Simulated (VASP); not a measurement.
Write the native input for VASP 6.6.1 that does the following.

```
Task                   : single point
Functional             : PBE
Potentials or basis    : VASP PAW PBE potentials, release 64 (Yb, H)
Cutoff                 : 520 eV
k mesh                 : 9 × 9 × 9
Occupations            : fermi-dirac, width 0.05 eV
Spin                   : collinear spin, ferromagnetic start
Starting moments       : [1.0, 0.0, 0.0, 0.0] μB
Further INCAR settings : ALGO = Normal; EDIFF = 1e-07; NBANDS = 26
```

The structure of YbH3 lies in POSCAR:

```
YbH3
1.0
    0.0000000000      2.6049710000      2.6049710000
    2.6049710000      0.0000000000      2.6049710000
    2.6049710000      2.6049710000      0.0000000000
Yb H
1 3
Direct
    0.0113840000      0.0082340000     -0.0130260000
    0.5123770000      0.4794550000      0.4931680000
    0.2373210000      0.2554420000      0.2501730000
    0.7544660000      0.7375710000      0.7523790000
```

The cell comes from a database or a generator and needn't be the stable form of this composition.

The cell isn't the ideal one: atoms moved at random, drawn with an rms of 0.05 Å.

These files were run (other wordings do the same):

INCAR

```
SYSTEM = YbH3
PREC = Accurate
ENCUT = 520
EDIFF = 1E-7
ISMEAR = -1
SIGMA = 0.05
LREAL = .False.
LASPH = .True.
NELM = 150
ALGO = Normal
ISIF = 2
LWAVE = .False.
LCHARG = .False.
ISPIN = 2
MAGMOM = 1 0 0 0
LORBIT = 11
LMAXMIX = 6
GGA = PE
NBANDS = 26
```

KPOINTS

```
regular mesh
0
Gamma
  9 9 9
  0 0 0
```

Potentials or basis: VASP PAW PBE potentials, release 64 (Yb, H).

Command:

```console
$ cat potpaw_PBE.64/Yb/POTCAR potpaw_PBE.64/H/POTCAR > POTCAR
$ mpirun -np 1 vasp_std > vasp.out
```

Results of the run:

- Pressure: -5.3 GPa
- Largest force: 0.344 eV/Å
- Band gap on the k mesh: none (metal or under the smearing width)
- Net moment: 0.17 μB per cell
- Site moments: Yb +0.16; H +0.00 μB
- Valence electrons inside the program's atomic spheres: Yb 22.05; H 0.46, 0.55

Caveat: spin-orbit coupling is left out, which moves the levels of the heavy elements; without U or exact exchange the f levels are misplaced, which can close gaps and shift moments and volumes.

Run time: 19 min on 1 thread of Intel(R) Xeon(R) Platinum 8559C (Emerald Rapids) (shared host), peak memory 0.62 GiB.
